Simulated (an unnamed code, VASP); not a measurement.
**Sb2O5 (Cmcm) in two plane-wave programs**

Wanted: the spread between two codes on one cell, functional and k mesh. The cell is taken from a series of runs on this material, whose earlier steps may have relaxed, scaled, displaced or heated it; both programs get it as it stands.

Method: plane waves, with VASP 6.6.1 beside it; r2SCAN, in the unnamed code.

## (1) The starting structure

The structure is orthorhombic, space group Cmcm (No. 63). The conventional cell has a = 3.930 Å, b = 10.066 Å, c = 9.681 Å, α = 90.00°, β = 90.00°, γ = 90.00°. Nearest to Sb lie 6 O at 1.94 to 2.07 Å. Nearest to O lie 2 Sb at 1.94 Å. Nearest to O lie 2 Sb at 1.94 to 1.97 Å. Nearest to O lie 3 Sb at 2.04 to 2.07 Å. Farther neighbours and most contacts between anions are not listed.

## (2) the unnamed code: relaxation of cell and atoms, r2SCAN

The unnamed code runs on its PAW soft_1 files.

The relaxed volume is the usual yardstick between codes: in a stiff, nearly cubic crystal its relative difference is about their pressure difference at one cell divided by the bulk modulus.

input.yaml reads:

```yaml
crystal:
  lattice:
    - [1.9652385, -5.0330864, 0.0]
    - [1.9652385, 5.0330864, 0.0]
    - [0.0, 0.0, 9.6807018]
  atoms:
    - { symbol: Sb, position: [0.63496749, 0.36503251, 0.56462255] }
    - { symbol: Sb, position: [0.36503251, 0.63496749, 0.43537745] }
    - { symbol: Sb, position: [0.36503251, 0.63496749, 0.06462255] }
    - { symbol: Sb, position: [0.63496749, 0.36503251, 0.93537745] }
    - { symbol: O, position: [0.70717086, 0.29282914, 0.75] }
    - { symbol: O, position: [0.44962793, 0.55037207, 0.61929597] }
    - { symbol: O, position: [0.18358013, 0.81641987, 0.53662384] }
    - { symbol: O, position: [0.81641987, 0.18358013, 0.46337616] }
    - { symbol: O, position: [0.55037207, 0.44962793, 0.38070403] }
    - { symbol: O, position: [0.29282914, 0.70717086, 0.25] }
    - { symbol: O, position: [0.55037207, 0.44962793, 0.11929597] }
    - { symbol: O, position: [0.44962793, 0.55037207, 0.88070403] }
    - { symbol: O, position: [0.81641987, 0.18358013, 0.03662384] }
    - { symbol: O, position: [0.18358013, 0.81641987, 0.96337616] }
basis:
  ecutwfc: 500
  xc_grid: 2
hamiltonian:
  xc: r2scan
  pseudopotentials: { kind: paw, paw: { folder: soft_1 } }
kpoints:
  mp_grid: { grid: [7, 7, 3] }
scf:
  occupations: { method: fermi_dirac, width: 0.01 }
  max_iter: 150
output:
  forces: true
  stress: true
relax:
  f_tol: 0.01
  max_steps: 60
  cell: {}
checkpoint:
  write: "../r2scan.run"
  compress: false
  write_wavefunctions: false
  write_every: 100000
```

Run with:

```console
> dft run input.yaml --threads 4 --pin off --max-ram 6594MiB --backend cpu --events-out ev --progress --plain --runs-dir out
```

Numbers of over 12 decimals in the logs are rounded to 6 here.

What it wrote:

```text
Engine: dft, aarch64-unknown-linux-gnu
Pseudopotentials: kind: paw
Pseudopotential: Sb, paw, valence charge 15, recommended cutoff 500 eV (meta_gga), soft_1/Sb.paw
Pseudopotential: O, paw, valence charge 6, recommended cutoff 500 eV (meta_gga), soft_1/O.paw
Functional definition: r2SCAN
  parameter k0 = 0.174
  parameter k1 = 0.065
  parameter a1 = 4.9479
  exchange = r2scan_x(k0 = k0, k1 = k1, a1 = a1)
  correlation = r2scan_c
Crystal: 14 atoms, lattice volume = 191.508 Å³
Basis set: ecut = 500 eV, 4847 PW (Γ), exchange–correlation on 80×80×144 points (8 copies of the dense FFT grid, shifted against one another)
Bands: 74, of which v1, the nominal top of the filled ones, is band 60 counted from 1 (59 counted from 0)
Symmetry: 8 space group operations
Space group: Cmcm (ITA 63), of the structure as read, at distance tolerance 5.8e-5 Å
k-points: 32 of 147
Non-local potential: Sb, projectors of the file, l = 0: 2, l = 1: 2, l = 2: 2, l = 3: 1
Non-local potential: O, projectors of the file, l = 0: 2, l = 1: 2, l = 2: 1
PAW form: soft (Blöchl's): semilocal exchange-correlation on the pseudo side does not see the compensation charge
PAW frozen core: Sb, regenerated for the run's functional (the file was generated under x = pbe(κ = 0.804, μ = 0.219515), c = pbe(β = 0.066725))
PAW frozen core: O, regenerated for the run's functional (the file was generated under x = pbe(κ = 0.804, μ = 0.219515), c = pbe(β = 0.066725))
PAW one-centre angular grid: Sb, 590 points (default); XC on 160 Gauss nodes
PAW one-centre angular grid: O, 302 points (default); XC on 160 Gauss nodes
Initial density: superposition of atomic densities (chi_scale 0.1, normalization cell, long waves kept (reshape's long-wave potential 0.08 eV rms))
Initial wavefunctions: pseudopotential atomic-orbital guess
Functional: x = r2scan, c = r2scan; τ floored in thin density (d = 2e-4 eV/Å³)
SCF iter   1: F=—  HF=-31676.522624 eV  |F-HF|=—  |Δ(HF+E_count)|=         —  Δρ=8.64e-2  dr2=1.15e1  dr2_τ=1.44e0  ethr=3.10e-3  ⟨swp⟩=6.0  Hψ=9631  notcnv=0  defer=19
preconditioner: auto → Resta (q_TF=auto, 2.524 Å⁻¹)  ε∞=2.7  [insulator: Δε(μ)=2.018 eV  Ē_g=22.841 eV  σ=0.010 eV  W_gap=1.00  n_scr=46 (ndim 8)  ℏωp=29.4 eV  f_vac=0.112  D(μ)=0.00/eV (n_scr^D=0)  ε∞_Penn≈2.7]
SCF iter   2: F=—  HF=-31674.925806 eV  |F-HF|=—  |Δ(HF+E_count)|=    1.60e0  Δρ=4.09e-2  dr2=1.49e0  dr2_τ=2.18e-1  ethr=3.10e-3  ⟨swp⟩=3.0  Hψ=4327  notcnv=0  defer=291
SCF iter   3: F=—  HF=-31675.205128 eV  |F-HF|=—  |Δ(HF+E_count)|=   2.79e-1  Δρ=1.57e-2  dr2=3.41e-1  dr2_τ=2.45e-2  ethr=1.24e-3  ⟨swp⟩=3.0  Hψ=4130  notcnv=0  defer=131
automatic band count: iteration 3 solves 69 bands in place of 74: the levels show a gap, and the empty bands left out lie too high to hold charge; the band table lists the bands solved (type scf.n_extra_bands for more)
SCF iter   4: F=—  HF=-31675.242467 eV  |F-HF|=—  |Δ(HF+E_count)|=   3.73e-2  Δρ=3.83e-3  dr2=2.03e-2  dr2_τ=2.61e-3  ethr=2.84e-4  ⟨swp⟩=3.0  Hψ=3519  notcnv=0  defer=131
SCF iter   5: F=—  HF=-31675.245337 eV  |F-HF|=—  |Δ(HF+E_count)|=   2.87e-3  Δρ=1.76e-3  dr2=4.29e-3  dr2_τ=6.08e-4  ethr=1.69e-5  ⟨swp⟩=3.0  Hψ=4113  notcnv=0  defer=135
SCF iter   6: F=—  HF=-31675.245706 eV  |F-HF|=—  |Δ(HF+E_count)|=   3.69e-4  Δρ=4.08e-4  dr2=2.88e-4  dr2_τ=1.64e-5  ethr=3.57e-6  ⟨swp⟩=2.1  Hψ=3354  notcnv=0  defer=135
SCF iter   7: F=—  HF=-31675.245989 eV  |F-HF|=—  |Δ(HF+E_count)|=   2.83e-4  Δρ=1.29e-4  dr2=3.07e-5  dr2_τ=2.54e-6  ethr=2.40e-7  ⟨swp⟩=2.0  Hψ=3126  notcnv=0  defer=135
SCF iter   8: F=—  HF=-31675.246125 eV  |F-HF|=—  |Δ(HF+E_count)|=   1.36e-4  Δρ=8.61e-5  dr2=1.20e-5  dr2_τ=1.29e-6  ethr=2.56e-8  ⟨swp⟩=2.0  Hψ=3303  notcnv=0  defer=135
SCF iter   9: F=—  HF=-31675.246124 eV  |F-HF|=—  |Δ(HF+E_count)|=   2.16e-7  Δρ=1.50e-5  dr2=4.49e-7  dr2_τ=1.80e-8  ethr=9.96e-9  ⟨swp⟩=2.0  Hψ=3177  notcnv=0  defer=135
SCF iter  10: F=-31675.246125 eV  HF=-31675.246125 eV  |F-HF|=1.84e-8  |Δ(HF+E_count)|=   5.58e-7  Δρ=3.53e-6  dr2=2.22e-8  dr2_τ=1.40e-9  ethr=8.33e-11  ⟨swp⟩=5.0  Hψ=8521  notcnv=0
SCF 1 converged in 10 iterations: F = -31675.246125 eV  dr2 = 2.22e-8
  greatest PAW one-centre occupation: 0.997 electrons in one spin orbital (limit 2), on the Sb atom at site 3 (counted from 0), in its partial waves of l = 2
relax step   1: F+E_penalty+E_count = -31675.24612504 eV  Δ(F+E_penalty+E_count) = +0.000e0 eV  max|allowed force component| = 1.139e-1 eV/Å  Δτ_max = 0.0000 Å  P = -0.029 GPa  Ω = 191.508 Å³  (10 SCF iters, dr2 threshold 1.00e-7 eV, accepted)
[...]
relax step   3: F+E_penalty+E_count = -31675.24845896 eV  Δ(F+E_penalty+E_count) = -1.323e-3 eV  max|allowed force component| = 1.675e-2 eV/Å  Δτ_max = 0.0038 Å  P = -0.025 GPa  Ω = 191.872 Å³  energy of the carried Pulay correction = -2.391e-4 eV  (5 SCF iters, dr2 threshold 5.26e-7 eV, accepted)
[...]
relax step   4: F+E_penalty+E_count = -31675.24850514 eV  Δ(F+E_penalty+E_count) = -4.618e-5 eV  max|allowed force component| = 7.558e-3 eV/Å  Δτ_max = 0.0010 Å  P = -0.004 GPa  Ω = 191.851 Å³  energy of the carried Pulay correction = -2.250e-4 eV  (5 SCF iters, dr2 threshold 1.75e-8 eV, accepted)
[...]
relax step   5: F+E_penalty+E_count = -31675.24870171 eV  Δ(F+E_penalty+E_count) = -1.966e-4 eV  max|allowed force component| = 7.553e-3 eV/Å  Δτ_max = 0.0000 Å  P = -0.005 GPa  Ω = 191.851 Å³  stress off target by 2.80e-2 GPa  SCF on the basis re-selected at this cell (its energy is not comparable with the rows above)  (5 SCF iters)
basis re-selected at this cell: Δ(F+E_penalty+E_count) = -1.966e-4 eV, ΔP = -0.000 GPa vs the last step (what re-selecting the basis moved, of the pressure what is left beyond the Pulay correction that the steps carried, after the strain that the cell walked since its last selection, with what the two solves' SCF thresholds leave and, on support functions, any second-order correction that the steps lacked; it is no m [...]
SCF converged after 5 iterations
Free energy (F): -31675.248702 eV
Harris-Foulkes:  -31675.248702 eV  (|F-HF|=1.06e-10)
Internal energy: -31675.248702 eV  (E = F + TS)
E sigma→0 (E₀):  -31675.248702 eV
Fermi energy:    7.346756 eV
--- Per-component energies (eV) ---
  E_band       = -997.446334
  E_kinetic    = 2356.873001
  E_local      = -11627.753630  (includes V_loc(G=0)·N_el)
  E_nonlocal   = 2099.048251
  E_hartree    = 4722.024289
  E_xc         = -1066.105092
  E_vxc        = -1395.123241  (∫ρ·V_xc dr)
  E_paw        = -19941.022451  (= ΣΔE_a)
  E_vpaw       = -1962.250676  (= ΣTr[D̂ρ^β])
  E_aug_tail   = 0.002832  (compensation charges beyond the density's cutoff)
  E_vtau       = 87.708422  (kinetic-family band-sum trace: ∫τ·v_τ [+ j·A + Jᵃ·Aᵃ] dr)
  E_ewald      = -8220.020720
  E_core_change = 1.704816  (= ΣΔE_core)
  E_smearing   = -0.000000  (= −TS)
  E_closure    = -0.000000  (closes the sum)
  Σ components = -31675.248702   (vs F -31675.248702, Δ=0.00e0)
--- Forces (eV/Å), atoms counted from 1 ---
  atom   1  Sb    -0.00000000    -0.00636681     0.00461631
  atom   2  Sb     0.00000000     0.00636681    -0.00461631
  atom   3  Sb     0.00000000     0.00636681     0.00461631
  atom   4  Sb    -0.00000000    -0.00636681    -0.00461631
  atom   5  O     -0.00000000     0.00755313    -0.00000000
  atom   6  O     -0.00000000     0.00105237     0.00067481
  atom   7  O      0.00000000     0.00125949     0.00134397
  atom   8  O     -0.00000000    -0.00125949    -0.00134397
  atom   9  O      0.00000000    -0.00105237    -0.00067481
  atom  10  O      0.00000000    -0.00755313     0.00000000
  atom  11  O      0.00000000    -0.00105237     0.00067481
  atom  12  O     -0.00000000     0.00105237    -0.00067481
  atom  13  O     -0.00000000    -0.00125949     0.00134397
  atom  14  O      0.00000000     0.00125949    -0.00134397
  max |Σ_I F_I| component: 5.20e-18 eV/Å
--- Stress (GPa, compression-positive) ---
       -0.027958       0.000000       0.000000
        0.000000       0.003026       0.000000
        0.000000       0.000000       0.011304
  P = ⅓ Tr σ = -0.0045 GPa (-0.045 kbar)
--- Relaxed structure (4 steps of the walk, 4 accepted, 1 SCFs on fresh bases) ---
  F+E_penalty+E_count = -31675.24870171 eV   max|allowed force component| = 7.553e-3 eV/Å   (the final SCF, on the basis selected at the relaxed cell)
  cell:  # Å, volume = 191.8508 Å³
    - [1.967216, -5.037083, 0]
    - [1.967216, 5.037083, 0]
    - [0, 0, 9.680605]
  atoms:
    - { symbol: Sb, position: [0.634865, 0.365135, 0.564778] }
    - { symbol: Sb, position: [0.365135, 0.634865, 0.435222] }
    - { symbol: Sb, position: [0.365135, 0.634865, 0.064778] }
    - { symbol: Sb, position: [0.634865, 0.365135, 0.935222] }
    - { symbol: O, position: [0.706378, 0.293622, 0.75] }
    - { symbol: O, position: [0.449880, 0.550120, 0.618897] }
    - { symbol: O, position: [0.183548, 0.816452, 0.536706] }
    - { symbol: O, position: [0.816452, 0.183548, 0.463294] }
    - { symbol: O, position: [0.550120, 0.449880, 0.381103] }
    - { symbol: O, position: [0.293622, 0.706378, 0.250000] }
    - { symbol: O, position: [0.550120, 0.449880, 0.118897] }
    - { symbol: O, position: [0.449880, 0.550120, 0.881103] }
    - { symbol: O, position: [0.816452, 0.183548, 0.036706] }
    - { symbol: O, position: [0.183548, 0.816452, 0.963294] }
```

Elapsed: 58 s, on 4 threads of Arm Neoverse V1, shared host; peak memory 1.1 GiB.

(Part 1 of 2 ends here.)

[Lines on the potential files, build, host, timing and source positions are cut from VASP's logs without a mark.]

[Logs are printed without paths, hosts, clocks, repeated set-up lines and the standing remarks that a program may print on its own settings, such as how far it seeks lower states.]

[Hosts, paths, dates, database ids (printed as entryN), source tags and the programs' standing remarks are cut or masked in the printed files.]

[VASP runs that did not converge can be left out without a line of their own.]
